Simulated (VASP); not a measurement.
# ZrOs (Pm-3m) in VASP: a series of runs

The runs below take ZrOs through relaxation of cell and atoms, single point, with PBEsol, LDA.

All numbers are computed with VASP 6.6.1; they aren't measurements. Logs are shortened: lines on timing, memory, paths and dates and some standing lists are left out, and cuts for length are marked.

## Step 1: The cell of the first run

The structure is cubic, space group Pm-3m (No. 221). Conventional cell: a = 3.263 Å, b = 3.263 Å, c = 3.263 Å, α = 90.00°, β = 90.00°, γ = 90.00°. Zr (site symmetry m-3m) has 8 Os at 2.83 Å and 6 Zr at 3.26 Å within 3.7 Å. Within 3.7 Å of Os (site symmetry m-3m) lie 8 Zr at 2.83 Å and 6 Os at 3.26 Å.

## Step 2: Relaxation of cell and atoms, PBEsol

Input file INCAR:

```
SYSTEM = ZrOs
PREC = Accurate
ENCUT = 600
EDIFF = 1E-7
ISMEAR = 1
SIGMA = 0.05
LREAL = .False.
LASPH = .True.
NELM = 120
ALGO = Normal
ISIF = 3
LWAVE = .False.
LCHARG = .False.
GGA = PS
IBRION = 2
NSW = 80
EDIFFG = -0.005
GGA_COMPAT = .False.
NELMIN = 4
```

Input file KPOINTS:

```
Automatic mesh
0
Gamma
  8 8 8
  0 0 0
```

Input file POSCAR:

```
ZrOs
1.0
    3.2630000000      0.0000000000      0.0000000000
    0.0000000000      3.2630000000      0.0000000000
    0.0000000000      0.0000000000      3.2630000000
Zr Os
1 1
Direct
    0.5000000000      0.5000000000      0.5000000000
    0.0000000000      0.0000000000      0.0000000000
```

Potentials or basis: VASP PAW PBE potentials, release 64 (Zr_sv, Os).

The run is started by

```console
cat potpaw_PBE.64/Zr_sv/POTCAR potpaw_PBE.64/Os/POTCAR > POTCAR
mpirun -np 1 vasp_std > vasp.out
```

OUTCAR:

```text
SYSTEM = ZrOs
   PREC = Accurate
   ENCUT = 600
   EDIFF = 1E-7
   ISMEAR = 1
   LREAL = .False.
   LASPH = .True.
   NELM = 120
   ISIF = 3
   GGA = PS
   IBRION = 2
   NSW = 80
   EDIFFG = -0.005
   NELMIN = 4

 ion  position               nearest neighbor table
   1  0.500  0.500  0.500-   2 2.83   2 2.83   2 2.83   2 2.83   2 2.83   2 2.83   2 2.83   2 2.83

   2  0.000  0.000  0.000-   1 2.83   1 2.83   1 2.83   1 2.83   1 2.83   1 2.83   1 2.83   1 2.83

  LATTYP: Found a simple cubic cell.
 ALAT       =     3.2630000000

  Lattice vectors:

 A1 = (   3.2630000000,   0.0000000000,   0.0000000000)
 A2 = (   0.0000000000,   3.2630000000,   0.0000000000)
 A3 = (   0.0000000000,   0.0000000000,   3.2630000000)

Analysis of symmetry for initial positions (statically):
=====================================================================
 Subroutine PRICEL returns:
 Original cell was already a primitive cell.

 Routine SETGRP: Setting up the symmetry group for a
 simple cubic supercell.

 Subroutine GETGRP returns: Found 48 space group operations
 (whereof 48 operations were pure point group operations)
 out of a pool of 48 trial point group operations.

The static configuration has the point symmetry O_h .

Analysis of symmetry for dynamics (positions and initial velocities):
=====================================================================
 Subroutine PRICEL returns:
 Original cell was already a primitive cell.

 Routine SETGRP: Setting up the symmetry group for a
 simple cubic supercell.

 Subroutine GETGRP returns: Found 48 space group operations
 (whereof 48 operations were pure point group operations)
 out of a pool of 48 trial point group operations.

The dynamic configuration has the point symmetry O_h .

 Subroutine INISYM returns: Found 48 space group operations
 (whereof 48 operations are pure point group operations),
 and found     1 'primitive' translations

----------------------------------------------------------------------------------------

                                     Primitive cell

  volume of cell :      34.7417

  direct lattice vectors                    reciprocal lattice vectors
     3.263000000  0.000000000  0.000000000     0.306466442  0.000000000  0.000000000
     0.000000000  3.263000000  0.000000000     0.000000000  0.306466442  0.000000000
     0.000000000  0.000000000  3.263000000     0.000000000  0.000000000  0.306466442

  length of vectors
     3.263000000  3.263000000  3.263000000     0.306466442  0.306466442  0.306466442

  position of ions in fractional coordinates (direct lattice)
[... 97 lines left out ...]
   IMIX   =      4    mixing-type and parameters
     AMIX     =   0.40;   BMIX     =  1.00
     AMIX_MAG =   1.60;   BMIX_MAG =  1.00
  volume/ion in A,a.u.               =      17.37       117.22
  Fermi-wavevector in a.u.,A,eV,Ry     =   1.361866  2.573554 25.234445  1.854679
  Thomas-Fermi vector in A             =   2.488405
   LORBIT       =      0    0 simple, 1 ext, 2 COOP (PROOUT), +10 PAW based schemes
   GGA     = PS    functional components
   LHFCALC =     F    Hartree Fock is set to
   AEXX    =    0.0000 exact exchange contribution
   IVDW    =     0    specifies the selected vdW correction
   LEPSILON=     F    determine dielectric tensor
   LRPA    =     F    only Hartree local field effects (RPA)
 conjugate gradient relaxation of ions
 non-spin polarized calculation
 Methfessel and Paxton  Order N= 1 SIGMA  =   0.05
  energy-cutoff  :      600.00
  volume of cell :       34.74
 maximum number of plane-waves:      1189
 NGX is ok and might be reduce to    28
   NGX = 13   NGY = 13   NGZ = 13

--------------------------------------- Ionic step        1  -------------------------------------------

 number of electron      20.0000000 magnetization

 Free energy of the ion-electron system (eV)
  ---------------------------------------------------
  ext. energy  EPLUGINS =         0.00000000
  ---------------------------------------------------
  free energy    TOTEN  =       -22.40178186 eV

  energy without entropy =      -22.40125289  energy(sigma->0) =      -22.40160554

------------------------ aborting loop because EDIFF is reached ----------------------------------------

  FORCE on cell =-STRESS in cart. coord.  units (eV):
  Direction    XX          YY          ZZ          XY          YZ          ZX
  --------------------------------------------------------------------------------------
  -------------------------------------------------------------------------------------
  Total       -0.6929314     -0.6929314     -0.6929314      0.0000000     -0.0000000      0.0000000
  in kB      -31.9557914    -31.9557914    -31.9557914      0.0000000     -0.0000000      0.0000000
  external PRESSURE =     -31.9557914 kB  Pullay stress =       0.0000000 kB
[... 23 lines left out ...]
--------------------------------------- Ionic step        2  -------------------------------------------

 number of electron      20.0000000 magnetization

 E-fermi :  10.4445     XC(G=0): -13.0312

 val. band max:       10.4044097330   @ k =   0.3750   0.1250   0.0000
 cond. band min:      10.4513157534   @ k =   0.5000   0.3750   0.1250
 fundamental gap:      0.0469060204
 Fermi energy:        10.4444817790

 k-point     1 :       0.0000    0.0000    0.0000
  band No.  band energies     occupation
      1     -38.1296      2.00000
      2     -16.0124      2.00000
      3     -16.0124      2.00000
      4     -16.0124      2.00000
      5       2.1432      2.00000
      6       4.7688      2.00000
      7       4.7688      2.00000
      8       8.6544      2.00000
      9       8.6544      2.00000
     10       8.6544      2.00000
     11      12.6023      0.00000
     12      12.6023      0.00000
     13      15.9214      0.00000
     14      15.9214      0.00000
[... 426 lines left out ...]
--------------------------------------- Ionic step        3  -------------------------------------------

 number of electron      20.0000000 magnetization

 Free energy of the ion-electron system (eV)
  ---------------------------------------------------
  ext. energy  EPLUGINS =         0.00000000
  ---------------------------------------------------
  free energy    TOTEN  =       -22.40668624 eV

  energy without entropy =      -22.40638309  energy(sigma->0) =      -22.40658519

 E-fermi :   9.9506     XC(G=0): -12.8392

 val. band max:        9.8939841827   @ k =   0.5000   0.3750   0.1250
 cond. band min:       9.9602285698   @ k =   0.3750   0.1250   0.0000
 fundamental gap:      0.0662443871
 Fermi energy:         9.9506426550

 k-point     1 :       0.0000    0.0000    0.0000
  band No.  band energies     occupation
      1     -38.7216      2.00000
      2     -16.6089      2.00000
      3     -16.6089      2.00000
      4     -16.6089      2.00000
      5       1.8099      2.00000
      6       4.5577      2.00000
      7       4.5577      2.00000
      8       8.2390      2.00000
      9       8.2390      2.00000
     10       8.2390      2.00000
     11      12.0303      0.00000
     12      12.0304      0.00000
     13      15.1812      0.00000
     14      15.1812      0.00000
[... 420 lines left out ...]
  FREE ENERGIE OF THE ION-ELECTRON SYSTEM (eV)
  ---------------------------------------------------
  free  energy   TOTEN  =       -22.4066862426 eV

  energy  without entropy=      -22.4063830950  energy(sigma->0) =      -22.40658519

 reached required accuracy - stopping structural energy minimisation
```

CONTCAR:

```text
ZrOs
   1.00000000000000
     3.2477165535932229    0.0000000000000000    0.0000000000000000
     0.0000000000000000    3.2477165535932229    0.0000000000000000
    -0.0000000000000000   -0.0000000000000000    3.2477165535932229
  Zr              Os
     1     1
Direct
     0.5000000000000000    0.5000000000000000    0.5000000000000000
     0.0000000000000000    0.0000000000000000    0.0000000000000000

  0.00000000E+00  0.00000000E+00  0.00000000E+00
  0.00000000E+00  0.00000000E+00  0.00000000E+00
```

Run time: 70 s. Hardware: 1 thread of Intel Xeon (Emerald Rapids), shared host; peak memory 0.18 GiB.

Results:

* Free energy: -22.4067 eV
* Relaxed volume: 17.13 Å³/atom
* Relaxed cell: a = 3.248 Å, b = 3.248 Å, c = 3.248 Å, α = 90.00°, β = 90.00°, γ = 90.00°
* Space group after relaxing (to 0.1 Å): Pm-3m (No. 221)
* Energy gained by relaxing: 2.5 meV/atom
* Ionic steps: 3
* Pressure after relaxing: 0.0 GPa
* Band gap on the k mesh: zero (bands 10 and 11 overlap by 1.34 eV)

Step by step:
| step | energy change (eV) | largest force (eV/Å) | pressure (GPa) | volume (Å³) |
| --- | --- | --- | --- | --- |
| 1 | 0.0000 | 0.0000 | -3.20 | 34.74 |
| 2 | 0.0259 | 0.0000 | 8.16 | 33.03 |
| 3 | -0.0049 | 0.0000 | 0.01 | 34.26 |

Final structure:
```yaml
crystal:
  lattice:
    - [3.24772, 0.00000, 0.00000]
    - [0.00000, 3.24772, 0.00000]
    - [0.00000, 0.00000, 3.24772]
  atoms:
    - { symbol: Zr, position: [0.50000, 0.50000, 0.50000] }
    - { symbol: Os, position: [0.00000, 0.00000, 0.00000] }
```

Caveat: the PAW data sets were made with another functional, which shifts forces and pressure a little; spin-orbit coupling is left out, which moves the levels of the heavy elements.

## Step 3: Single point, LDA

This run uses another cell than the first one, of 16.73 Å³/atom.

Input file INCAR:

```
PREC     = Accurate       # precision mode
ENCUT    = 600            # plane-wave cutoff, eV
EDIFF    = 1E-6           # SCF threshold, eV
ISMEAR   = 1              # smearing method
SIGMA    = 0.05           # smearing width, eV
LREAL    = False          # projectors in reciprocal space
LASPH    = True           # aspherical terms in the spheres
NELM     = 120            # most SCF steps
ALGO     = Normal         # electronic algorithm
ISIF     = 2              # what is computed and relaxed
LWAVE    = False          # write WAVECAR
LCHARG   = False          # write CHGCAR
GGA      = CA             # functional
NBANDS   = 17             # bands
GGA_COMPAT= False
```

Input file KPOINTS:

```
Automatic mesh
0
Gamma
  8 8 8
```

Input file POSCAR:

```
ZrOs
1.0
    3.2221554885      0.0000000000      0.0000000000
    0.0000000000      3.2221554885      0.0000000000
    0.0000000000      0.0000000000      3.2221554885
Zr Os
1 1
Direct
    0.5000000000      0.5000000000      0.5000000000
    0.0000000000      0.0000000000      0.0000000000
```

Potentials or basis: VASP PAW LDA potentials, release 64 (Zr_sv, Os).

The run is started by

```console
cat potpaw_LDA.64/Zr_sv/POTCAR potpaw_LDA.64/Os/POTCAR > POTCAR
mpirun -np 1 vasp_std > vasp.out
```

Wall time 19 s (1 thread of Intel Xeon 8481C, shared host); peak memory 0.16 GiB.

The run converged. Its results:

- Free energy: -23.0657 eV
- Pressure: 0.6 GPa
- Band gap on the k mesh: zero (bands 10 and 11 overlap by 1.40 eV)

Levels at points of the mesh, in eV from the Fermi level:
| k point | band 6 | band 7 | band 8 | band 9 | band 10 | band 11 | band 12 | band 13 | band 14 | band 15 |
| --- | --- | --- | --- | --- | --- | --- | --- | --- | --- | --- |
| (0.00, 0.00, 0.00) | -5.60 | -5.60 | -1.81 | -1.81 | -1.81 | 2.06 | 2.06 | 5.32 | 5.32 | 5.32 |
| (0.50, 0.00, 0.00) | -3.86 | -3.65 | -1.87 | -1.87 | -1.36 | -0.87 | 0.87 | 0.87 | 0.96 | 3.38 |
| (0.50, 0.50, 0.00) | -5.29 | -3.62 | -3.62 | 0.35 | 0.46 | 1.31 | 1.31 | 2.78 | 5.16 | 5.76 |
| (0.50, 0.50, 0.50) | -3.07 | -3.07 | -2.34 | -2.34 | -2.34 | 0.45 | 0.45 | 4.00 | 5.35 | 5.35 |

Caveat: spin-orbit coupling is left out, which moves the levels of the heavy elements.

The gap in the log of VASP goes by the Fermi energy; the results here count the filled bands.